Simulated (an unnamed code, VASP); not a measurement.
**BN: VASP beside the unnamed code**

One calculation is typed for both programs; each brings its own data sets. How far apart do they land? The cell is taken from a series of runs on this material, whose earlier steps may have relaxed, scaled, displaced or heated it; both programs get it as it stands.

Main program and level: unnamed code; plane waves, with VASP 6.6.1 beside it; PBE.

### 1. Set-up

Symmetry: I-4m2, No. 119, tetragonal system. Conventional cell: a = 2.665 Å, b = 2.665 Å, c = 3.561 Å, α = 90.00°, β = 90.00°, γ = 90.00°. Nearest to B lie 4 N at 1.60 Å. Nearest to N lie 4 B at 1.60 Å. Farther neighbours and most contacts between anions are not listed.

Coordinates:

```
B N
1.0
     0.00000    1.88452    1.78036
     1.88452    0.00000    1.78036
     1.88452    1.88452    0.00000
B N
1 1
Direct
  0.00000 0.00000 0.00000
  0.25000 0.25000 0.25000
```

### 2. VASP: zone-centre phonons, PBE

Second derivatives magnify differences that forces hide, and they need a tight electronic threshold.

Lines of VASP's logs that name or quote its potential files are left out.

Input file INCAR:

```
SYSTEM = BN
PREC = Accurate
ENCUT = 600
EDIFF = 1E-08
NELM = 120
ISMEAR = 0
SIGMA = 0.01
LREAL = .FALSE.
ALGO = Normal
GGA = PE
NBANDS = 10
LORBIT = 11
LWAVE = .FALSE.
LCHARG = .FALSE.
ISIF = 2
IBRION = 8
LEPSILON = .TRUE.
LASPH = .TRUE.
GGA_COMPAT = .FALSE.
EFERMI = MIDGAP
KPAR = 2
```

Input file POSCAR:

```
BN
1.0
    0.0000000000      1.8845245435      1.7803647908
    1.8845245435      0.0000000000      1.7803647908
    1.8845245435      1.8845245435      0.0000000000
B N
1 1
Direct
    0.0000000000      0.0000000000      0.0000000000
    0.2500000000      0.2500000000      0.2500000000
```

Input file KPOINTS:

```
Automatic mesh
0
Gamma
12 12 12
0 0 0
```

Potentials, in the order of the species: B and N (PBE family, release 64).

Command:

```
$ mpirun -np 2 vasp_std
```

Numbers of over 12 decimals in the logs are rounded to 6 here.

Output:

```text
[banner, memory and clock lines left out]
running    2 mpi-ranks, on    1 nodes
 distrk:  each k-point on    1 cores,    2 groups
 distr:  one band on    1 cores,    1 groups

 POSCAR found type information on POSCAR B N
 POSCAR found :  2 types and       2 ions
 LDA part: xc-table for (Slater+PW92), standard interpolation
 POSCAR, INCAR and KPOINTS ok, starting setup
 FFT: planning ... GRIDC
 FFT: planning ... GRID_SOFT
 FFT: planning ... GRID
 WAVECAR not read
 entering main loop
       N       E                     dE             d eps       ncg     rms          rms(c)
DAV:   1     0.139197494428E+02    0.13920E+02   -0.54796E+03  3348   0.893E+02
DAV:   2    -0.176068496036E+02   -0.31527E+02   -0.30708E+02  3958   0.192E+02
DAV:   3    -0.182278225852E+02   -0.62097E+00   -0.61992E+00  3876   0.234E+01
DAV:   4    -0.182287547540E+02   -0.93217E-03   -0.93214E-03  3608   0.974E-01
DAV:   5    -0.182287558090E+02   -0.10550E-05   -0.10549E-05  3732   0.335E-02    0.632E+00
DAV:   6    -0.174247049999E+02    0.80405E+00   -0.31956E+00  4188   0.113E+01    0.302E+00
DAV:   7    -0.173729423539E+02    0.51763E-01   -0.71078E-02  3520   0.248E+00    0.181E+00
DAV:   8    -0.173608606072E+02    0.12082E-01   -0.33915E-02  3738   0.143E+00    0.158E-01
DAV:   9    -0.173610045673E+02   -0.14396E-03   -0.94071E-04  3500   0.267E-01    0.732E-02
DAV:  10    -0.173610927017E+02   -0.88134E-04   -0.12677E-04  3546   0.109E-01    0.143E-02
DAV:  11    -0.173610983736E+02   -0.56719E-05   -0.10585E-05  3826   0.283E-02    0.980E-03
DAV:  12    -0.173610984152E+02   -0.41609E-07   -0.19326E-06  3744   0.105E-02    0.647E-04
DAV:  13    -0.173610984054E+02    0.98140E-08   -0.28163E-08  3642   0.176E-03
   1 F= -.17361098E+02 E0= -.17361098E+02  d E =0.000000E+00
 Linear response reoptimize wavefunctions to high precision
DAV:   1    -0.173610984259E+02   -0.20494E-07   -0.43590E-09  3572   0.584E-04
DAV:   2    -0.173610984259E+02    0.83560E-11   -0.22897E-11  2082   0.577E-05
 Linear response G [H, r] |phi>, progress :
  Direction:   1
       N       E                     dE             d eps       ncg     rms
RMM:   1    -0.339259359258E+02   -0.33926E+02   -0.51364E-01  7627   0.541E+01
RMM:   2    -0.305908070349E+02    0.33351E+01   -0.11079E+00  5179   0.113E+01
RMM:   3    -0.306030717879E+02   -0.12265E-01   -0.19575E-03  5513   0.547E-01
RMM:   4    -0.306033528515E+02   -0.28106E-03    0.11691E-04  5766   0.386E-02
RMM:   5    -0.306033661223E+02   -0.13271E-04    0.87395E-06  5684   0.318E-03
RMM:   6    -0.306033669179E+02   -0.79562E-06    0.10607E-06  5106   0.324E-04
RMM:   7    -0.306033669890E+02   -0.71103E-07    0.34953E-07  4217   0.108E-04
RMM:   8    -0.306033669848E+02    0.42697E-08    0.38721E-07  4037   0.933E-05
RMM:   9    -0.306033669952E+02   -0.10461E-07    0.24902E-07  3922   0.933E-05
RMM:  10    -0.306033669995E+02   -0.42618E-08    0.71732E-08  3514   0.933E-05
 Linear response G [H, r] |phi>, progress :
  Direction:   2
       N       E                     dE             d eps       ncg     rms
RMM:   1    -0.295206373168E+02   -0.29521E+02    0.28303E+01  7481   0.528E+01
RMM:   2    -0.283807535146E+02    0.11399E+01   -0.94573E-01  5167   0.105E+01
RMM:   3    -0.283925791367E+02   -0.11826E-01   -0.22631E-03  5513   0.524E-01
RMM:   4    -0.283928327888E+02   -0.25365E-03    0.10706E-04  5832   0.374E-02
RMM:   5    -0.283928450093E+02   -0.12220E-04    0.79042E-06  5678   0.310E-03
RMM:   6    -0.283928457567E+02   -0.74740E-06    0.68672E-07  5132   0.315E-04
RMM:   7    -0.283928458166E+02   -0.59983E-07    0.64896E-08  4234   0.109E-04
RMM:   8    -0.283928458187E+02   -0.20203E-08   -0.10336E-07  4037   0.954E-05
RMM:   9    -0.283928458181E+02    0.55843E-09   -0.73745E-08  3969   0.954E-05
 Linear response G [H, r] |phi>, progress :
  Direction:   3
       N       E                     dE             d eps       ncg     rms
RMM:   2    -0.295177395327E+02    0.24313E+01   -0.10698E+00  5120   0.109E+01
RMM:   3    -0.295266551908E+02   -0.89157E-02   -0.44584E-03  5452   0.542E-01
RMM:   4    -0.295267185170E+02   -0.63326E-04   -0.25061E-05  5803   0.382E-02
RMM:   5    -0.295267185942E+02   -0.77170E-07   -0.33757E-07  5614   0.325E-03
RMM:   6    -0.295267185911E+02    0.31423E-08   -0.13471E-08  5083   0.334E-04
 Linear response to external field (no local field effect), progress :
  Direction:   1
       N       E                     dE             d eps       ncg     rms          rms(c)
RMM:   1    -0.147524986457E+00   -0.14752E+00   -0.48823E-01  7382   0.221E+00
RMM:   2    -0.148502420901E+00   -0.97743E-03   -0.52077E-04  5262   0.217E-01
RMM:   3    -0.148504319743E+00   -0.18988E-05   -0.11302E-06  5403   0.949E-03
RMM:   4    -0.148504326441E+00   -0.66982E-08   -0.36620E-09  5306   0.557E-04
 change of polarisation eV/A/(eV/A) component  1 :     0.297     0.080     0.081
 dielectric tensor                  component  1 :     5.250     1.144     1.164
[...]
Direction:   2
       N       E                     dE             d eps       ncg     rms          rms(c)
RMM:   1    -0.122757665997E+00   -0.12276E+00   -0.38460E-01  7361   0.205E+00
RMM:   2    -0.123572168689E+00   -0.81450E-03   -0.45220E-04  5281   0.206E-01
RMM:   3    -0.123573882825E+00   -0.17141E-05   -0.10471E-06  5425   0.901E-03
[...]
dielectric tensor                  component  2 :     0.446     4.792     0.027
 Linear response to external field, progress :
  Direction:   3
       N       E                     dE             d eps       ncg     rms          rms(c)
RMM:   1    -0.125174515227E+00   -0.12517E+00   -0.38490E-01 12501   0.206E+00
RMM:   2    -0.126184939919E+00   -0.10104E-02   -0.50552E-04  9069   0.211E-01    0.607E-01
RMM:   3    -0.125539785293E+00    0.64515E-03   -0.91783E-04  9193   0.233E-01    0.367E-01
RMM:   4    -0.132692915788E+00   -0.71531E-02   -0.13822E-03  9207   0.296E-01    0.456E-02
RMM:   5    -0.133659984402E+00   -0.96707E-03   -0.24692E-05  9255   0.425E-02    0.496E-03
RMM:   6    -0.133699963627E+00   -0.39979E-04   -0.20462E-07  9514   0.440E-03    0.264E-03
RMM:   7    -0.133733071094E+00   -0.33107E-04   -0.15861E-07  9287   0.394E-03    0.165E-04
RMM:   8    -0.133733598303E+00   -0.52721E-06   -0.20412E-10  8403   0.130E-04    0.516E-05
RMM:   9    -0.133733651764E+00   -0.53461E-07   -0.13196E-10  7716   0.115E-04    0.614E-06
 change of polarisation eV/A/(eV/A) component  3 :     0.069     0.009     0.246
 dielectric tensor                  component  3 :     0.984     0.122     4.524
 Linear response DOF=           4
 Linear response progress:
  Degree of freedom:   1/  4
       N       E                     dE             d eps       ncg     rms          rms(c)
RMM:   1    -0.395369742372E-01   -0.39537E-01   -0.16551E-02 24448   0.143E+00
RMM:   2    -0.349046265906E-01    0.46323E-02   -0.93012E-04 14638   0.331E-01    0.124E-01
RMM:   3    -0.349008824169E-01    0.37442E-05   -0.67350E-05 15485   0.657E-02    0.712E-02
RMM:   4    -0.351062499140E-01   -0.20537E-03   -0.92518E-05 15496   0.775E-02    0.748E-03
RMM:   5    -0.350805977908E-01    0.25652E-04   -0.11156E-06 15774   0.108E-02    0.109E-03
RMM:   6    -0.350752723432E-01    0.53254E-05   -0.78472E-09 15847   0.121E-03    0.437E-04
RMM:   7    -0.350721204688E-01    0.31519E-05   -0.68913E-09 15974   0.724E-04    0.692E-05
RMM:   8    -0.350722004842E-01   -0.80015E-07   -0.15969E-10 16057   0.780E-05    0.103E-05
RMM:   9    -0.350721651330E-01    0.35351E-07   -0.84012E-10 16286   0.165E-05    0.268E-06
RMM:  10    -0.350721646005E-01    0.53252E-09   -0.63752E-10 14800   0.642E-06    0.372E-07
 first order change of Fermi-energy   0.13847E-05
 force on displaced ion       1 direction 1 : -19.627   0.000  -0.000
 Born effective charge ion    1 direction 1 :   2.004   0.000   0.000
 Linear response progress:
  Degree of freedom:   2/  4
       N       E                     dE             d eps       ncg     rms          rms(c)
RMM:   1    -0.378306624902E-01   -0.37831E-01   -0.17770E-02 13649   0.136E+00
RMM:   2    -0.341448877660E-01    0.36858E-02   -0.80325E-04  8611   0.303E-01    0.117E-01
RMM:   3    -0.341289532657E-01    0.15935E-04   -0.49389E-05  8996   0.590E-02    0.677E-02
RMM:   4    -0.342906512712E-01   -0.16170E-03   -0.76232E-05  8959   0.734E-02    0.630E-03
RMM:   5    -0.342566491663E-01    0.34002E-04   -0.10493E-06  9182   0.102E-02    0.902E-04
RMM:   6    -0.342518149611E-01    0.48342E-05   -0.10380E-08  9216   0.106E-03    0.367E-04
RMM:   7    -0.342494921402E-01    0.23228E-05   -0.38460E-09  9333   0.573E-04    0.665E-05
RMM:   8    -0.342495643024E-01   -0.72162E-07   -0.90117E-11  9367   0.891E-05    0.808E-06
RMM:   9    -0.342495458915E-01    0.18411E-07   -0.53166E-11  9562   0.141E-05    0.303E-06
RMM:  10    -0.342495456160E-01    0.27549E-09   -0.13725E-10  8597   0.629E-06    0.216E-07
 first order change of Fermi-energy   0.10355E-03
 force on displaced ion       1 direction 3 :   0.000   0.000 -21.420
 Born effective charge ion    1 direction 3 :   0.000   0.000   1.843
 Linear response progress:
  Degree of freedom:   3/  4
       N       E                     dE             d eps       ncg     rms          rms(c)
RMM:   1    -0.230225826385E+00   -0.23023E+00    0.13839E-01 20148   0.336E+00
RMM:   2    -0.226013070548E+00    0.42128E-02   -0.25639E-03 14461   0.550E-01    0.208E-01
RMM:   3    -0.227117196201E+00   -0.11041E-02   -0.33520E-04 14225   0.146E-01    0.114E-01
RMM:   4    -0.229127355204E+00   -0.20102E-02   -0.32411E-04 13804   0.145E-01    0.236E-02
RMM:   5    -0.229167778183E+00   -0.40423E-04   -0.71011E-06 15934   0.291E-02    0.152E-03
RMM:   6    -0.229175935335E+00   -0.81572E-05   -0.57427E-08 15606   0.171E-03    0.616E-04
RMM:   7    -0.229170692245E+00    0.52431E-05   -0.95811E-09 16031   0.827E-04    0.553E-05
RMM:   8    -0.229170958512E+00   -0.26627E-06    0.40019E-10 15281   0.668E-05    0.306E-05
RMM:   9    -0.229170846627E+00    0.11189E-06    0.53462E-10 16115   0.573E-05    0.340E-06
RMM:  10    -0.229170865892E+00   -0.19265E-07    0.60918E-10 15275   0.113E-05    0.882E-07
RMM:  11    -0.229170869584E+00   -0.36914E-08    0.58732E-10 14115   0.102E-05    0.106E-07
 first order change of Fermi-energy   0.29696E-04
 force on displaced ion       2 direction 1 : -19.630  -0.000   0.000
 Born effective charge ion    2 direction 1 :  -2.003   0.000   0.000
 Linear response progress:
  Degree of freedom:   4/  4
       N       E                     dE             d eps       ncg     rms          rms(c)
RMM:   1    -0.230334348838E+00   -0.23033E+00    0.11964E-01 11596   0.331E+00
RMM:   2    -0.226183947232E+00    0.41504E-02   -0.25411E-03  8531   0.548E-01    0.198E-01
RMM:   3    -0.227321739962E+00   -0.11378E-02   -0.29607E-04  8278   0.139E-01    0.109E-01
RMM:   4    -0.229293683136E+00   -0.19719E-02   -0.28111E-04  7989   0.136E-01    0.235E-02
RMM:   5    -0.229357771585E+00   -0.64088E-04   -0.64255E-06  9206   0.274E-02    0.150E-03
RMM:   6    -0.229362176985E+00   -0.44054E-05   -0.35012E-08  9068   0.152E-03    0.593E-04
RMM:   7    -0.229356865520E+00    0.53115E-05   -0.73934E-09  9294   0.826E-04    0.486E-05
RMM:   8    -0.229357186132E+00   -0.32061E-06   -0.28597E-10  8877   0.641E-05    0.273E-05
RMM:   9    -0.229357159023E+00    0.27109E-07   -0.27477E-10  9402   0.504E-05    0.318E-06
RMM:  10    -0.229357174756E+00   -0.15734E-07   -0.16233E-10  8867   0.103E-05    0.102E-06
RMM:  11    -0.229357181881E+00   -0.71249E-08   -0.18126E-10  8287   0.979E-06    0.143E-07
 first order change of Fermi-energy   0.91770E-03
 force on displaced ion       2 direction 3 :  -0.000  -0.000 -21.421
 Born effective charge ion    2 direction 3 :   0.000   0.000  -1.843
 Born effective charges drift removed
 Linear response finished
```

Hardware: 2 MPI ranks of Intel Xeon Platinum 8375C at 2.90GHz (Ice Lake), shared host.

From OUTCAR (step 2):

```text
ion  position               nearest neighbor table
   1  0.000  0.000  0.000-   2 1.60   2 1.60   2 1.60   2 1.60
   2  0.250  0.250  0.250-   1 1.60   1 1.60   1 1.60   1 1.60

  LATTYP: Found a body centered tetragonal cell.
 ALAT       =     2.6651201680
 C/A-ratio  =     1.3360484170

 Subroutine GETGRP returns: Found  8 space group operations
 (whereof  8 operations were pure point group operations)

The static configuration has the point symmetry D_2d.

 Found    163 irreducible k-points:

   k-points           NKPTS =    163   k-points in BZ     NKDIM =    163   number of bands    NBANDS=     10

   dimension x,y,z NGX =    24 NGY =   24 NGZ =   24
   dimension x,y,z NGXF=    48 NGYF=   48 NGZF=   48

   ENCUT  =  600.0 eV  44.10 Ry    6.64 a.u.   5.18  5.18  5.32*2*pi/ulx,y,z

   NELECT =       8.0000    total number of electrons

 k-points in reciprocal lattice and weights: Automatic mesh
   0.00000000  0.00000000  0.00000000       0.001
   0.08333333  0.00000000  0.00000000       0.005
   0.16666667  0.00000000  0.00000000       0.005
   0.25000000  0.00000000  0.00000000       0.005
   0.33333333  0.00000000  0.00000000       0.005
   0.41666667  0.00000000  0.00000000       0.005
   0.50000000  0.00000000  0.00000000       0.002
   0.08333333  0.08333333  0.00000000       0.001
   0.16666667  0.08333333  0.00000000       0.005
[...]
-0.33333333  0.16666667  0.50000000       0.002
  -0.25000000  0.25000000  0.50000000       0.001

 average (electrostatic) potential at core
       1 -25.4270       2 -61.1690

  Total       -2.3948634     -2.3948634     -0.0049457      0.0000000      0.0000000      0.0000000
  in kB     -303.4231640   -303.4231640     -0.6266025      0.0000000      0.0000000      0.0000000
  external PRESSURE =    -202.4909768 kB  Pullay stress =       0.0000000 kB

  energy-cutoff  :      600.00
  volume of cell :       12.65
      direct lattice vectors                 reciprocal lattice vectors
     0.000000000  1.884524543  1.780364791    -0.265318911  0.265318911  0.280841321
     1.884524543  0.000000000  1.780364791     0.265318911 -0.265318911  0.280841321
     1.884524543  1.884524543  0.000000000     0.265318911  0.265318911 -0.280841321

 POSITION                                       TOTAL-FORCE (eV/Angst)
 -----------------------------------------------------------------------------------
      0.00000      0.00000      0.00000         0.000000      0.000000      0.000000
      0.94226      0.94226      0.89018        -0.000000     -0.000000     -0.000000
 -----------------------------------------------------------------------------------
    total drift:                                0.000000      0.000000      0.000000

 MACROSCOPIC STATIC DIELECTRIC TENSOR (including local field effects in DFT)
 ------------------------------------------------------
           4.791790    -0.000000     0.000000
           0.000000     4.791790     0.000000
           0.000000     0.000000     4.523667
 ------------------------------------------------------

 PIEZOELECTRIC TENSOR (including local field effects)  for field in x, y, z        (C/m^2)
          XX          YY          ZZ          XY          YZ          ZX
  --------------------------------------------------------------------------------
  x     0.00000     0.00000    -0.00000     0.00000    -1.03057     0.00000
  y     0.00000    -0.00000    -0.00000     0.00000     0.00000    -1.03057
  z     0.00000     0.00000     0.00000    -1.05017     0.00000     0.00000

 BORN EFFECTIVE CHARGES (including local field effects) (in |e|, cummulative output)
 ---------------------------------------------------------------------------------
 ion    1
    1     2.00299     0.00000     0.00000
    2     0.00000     2.00299     0.00000
    3     0.00000     0.00000     1.84312
 ion    2
    1    -2.00299     0.00000     0.00000
    2     0.00000    -2.00299     0.00000
    3     0.00000     0.00000    -1.84312

 Eigenvectors and eigenvalues of the dynamical matrix
 ----------------------------------------------------

   1 f  =   29.294365 THz   184.061922 2PiTHz  977.154829 cm-1   121.151704 meV
             X         Y         Z           dx          dy          dz
      0.000000  0.000000  0.000000    -0.000000   -0.000000   -0.751178
      0.942262  0.942262  0.890182    -0.000000    0.000000    0.660099

   2 f  =   28.042239 THz   176.194585 2PiTHz  935.388411 cm-1   115.973330 meV
             X         Y         Z           dx          dy          dz
      0.000000  0.000000  0.000000    -0.000000   -0.751162    0.000000
      0.942262  0.942262  0.890182     0.000000    0.660118   -0.000000

   3 f  =   28.042239 THz   176.194585 2PiTHz  935.388411 cm-1   115.973330 meV
             X         Y         Z           dx          dy          dz
      0.000000  0.000000  0.000000     0.751162   -0.000000   -0.000000
      0.942262  0.942262  0.890182    -0.660118    0.000000    0.000000

   4 f/i=    0.000426 THz     0.002679 2PiTHz    0.014223 cm-1     0.001763 meV
             X         Y         Z           dx          dy          dz
      0.000000  0.000000  0.000000     0.000000   -0.000000    0.660099
      0.942262  0.942262  0.890182     0.000000   -0.000000    0.751178

   5 f/i=    0.001104 THz     0.006940 2PiTHz    0.036841 cm-1     0.004568 meV
             X         Y         Z           dx          dy          dz
      0.000000  0.000000  0.000000     0.646362   -0.134061   -0.000000
      0.942262  0.942262  0.890182     0.735508   -0.152550   -0.000000

   6 f/i=    0.001104 THz     0.006940 2PiTHz    0.036841 cm-1     0.004568 meV
             X         Y         Z           dx          dy          dz
      0.000000  0.000000  0.000000     0.134061    0.646362    0.000000
      0.942262  0.942262  0.890182     0.152550    0.735508    0.000000

 MACROSCOPIC STATIC DIELECTRIC TENSOR IONIC CONTRIBUTION
 ------------------------------------------------------
           2.924747     0.000000     0.000000
           0.000000     2.924747    -0.000000
           0.000000    -0.000000     2.269344
 ------------------------------------------------------

 ELASTIC MODULI CONTR FROM IONIC RELAXATION (kBar)
 Direction    XX          YY          ZZ          XY          YZ          ZX
 --------------------------------------------------------------------------------
 XX           0.0000      0.0000      0.0000      0.0000      0.0000      0.0000
 YY           0.0000      0.0000      0.0000      0.0000      0.0000      0.0000
 ZZ           0.0000      0.0000      0.0000      0.0000      0.0000      0.0000
 XY           0.0000      0.0000      0.0000     -7.6533      0.0000      0.0000
 YZ           0.0000      0.0000      0.0000      0.0000    -19.1380      0.0000
 ZX           0.0000      0.0000      0.0000      0.0000      0.0000    -15.4936
 --------------------------------------------------------------------------------

 PIEZOELECTRIC TENSOR IONIC CONTR  for field in x, y, z        (C/m^2)
          XX          YY          ZZ          XY          YZ          ZX
  --------------------------------------------------------------------------------
  x     0.00000     0.00000     0.00000     0.00000    -0.22262     0.00000
  y     0.00000     0.00000     0.00000     0.00000     0.00000    -0.20031
  z     0.00000     0.00000     0.00000    -0.12401     0.00000     0.00000
```

(Part 1 of 2 ends here.)

[Lines on the potential files, build, host, timing and source positions are cut from VASP's logs without a mark.]

[Logs are printed without paths, hosts, clocks, repeated set-up lines and the standing remarks that a program may print on its own settings, such as how far it seeks lower states.]

[Hosts, paths, dates, database ids (printed as entryN), source tags and the programs' standing remarks are cut or masked in the printed files.]

[VASP runs that did not converge can be left out without a line of their own.]
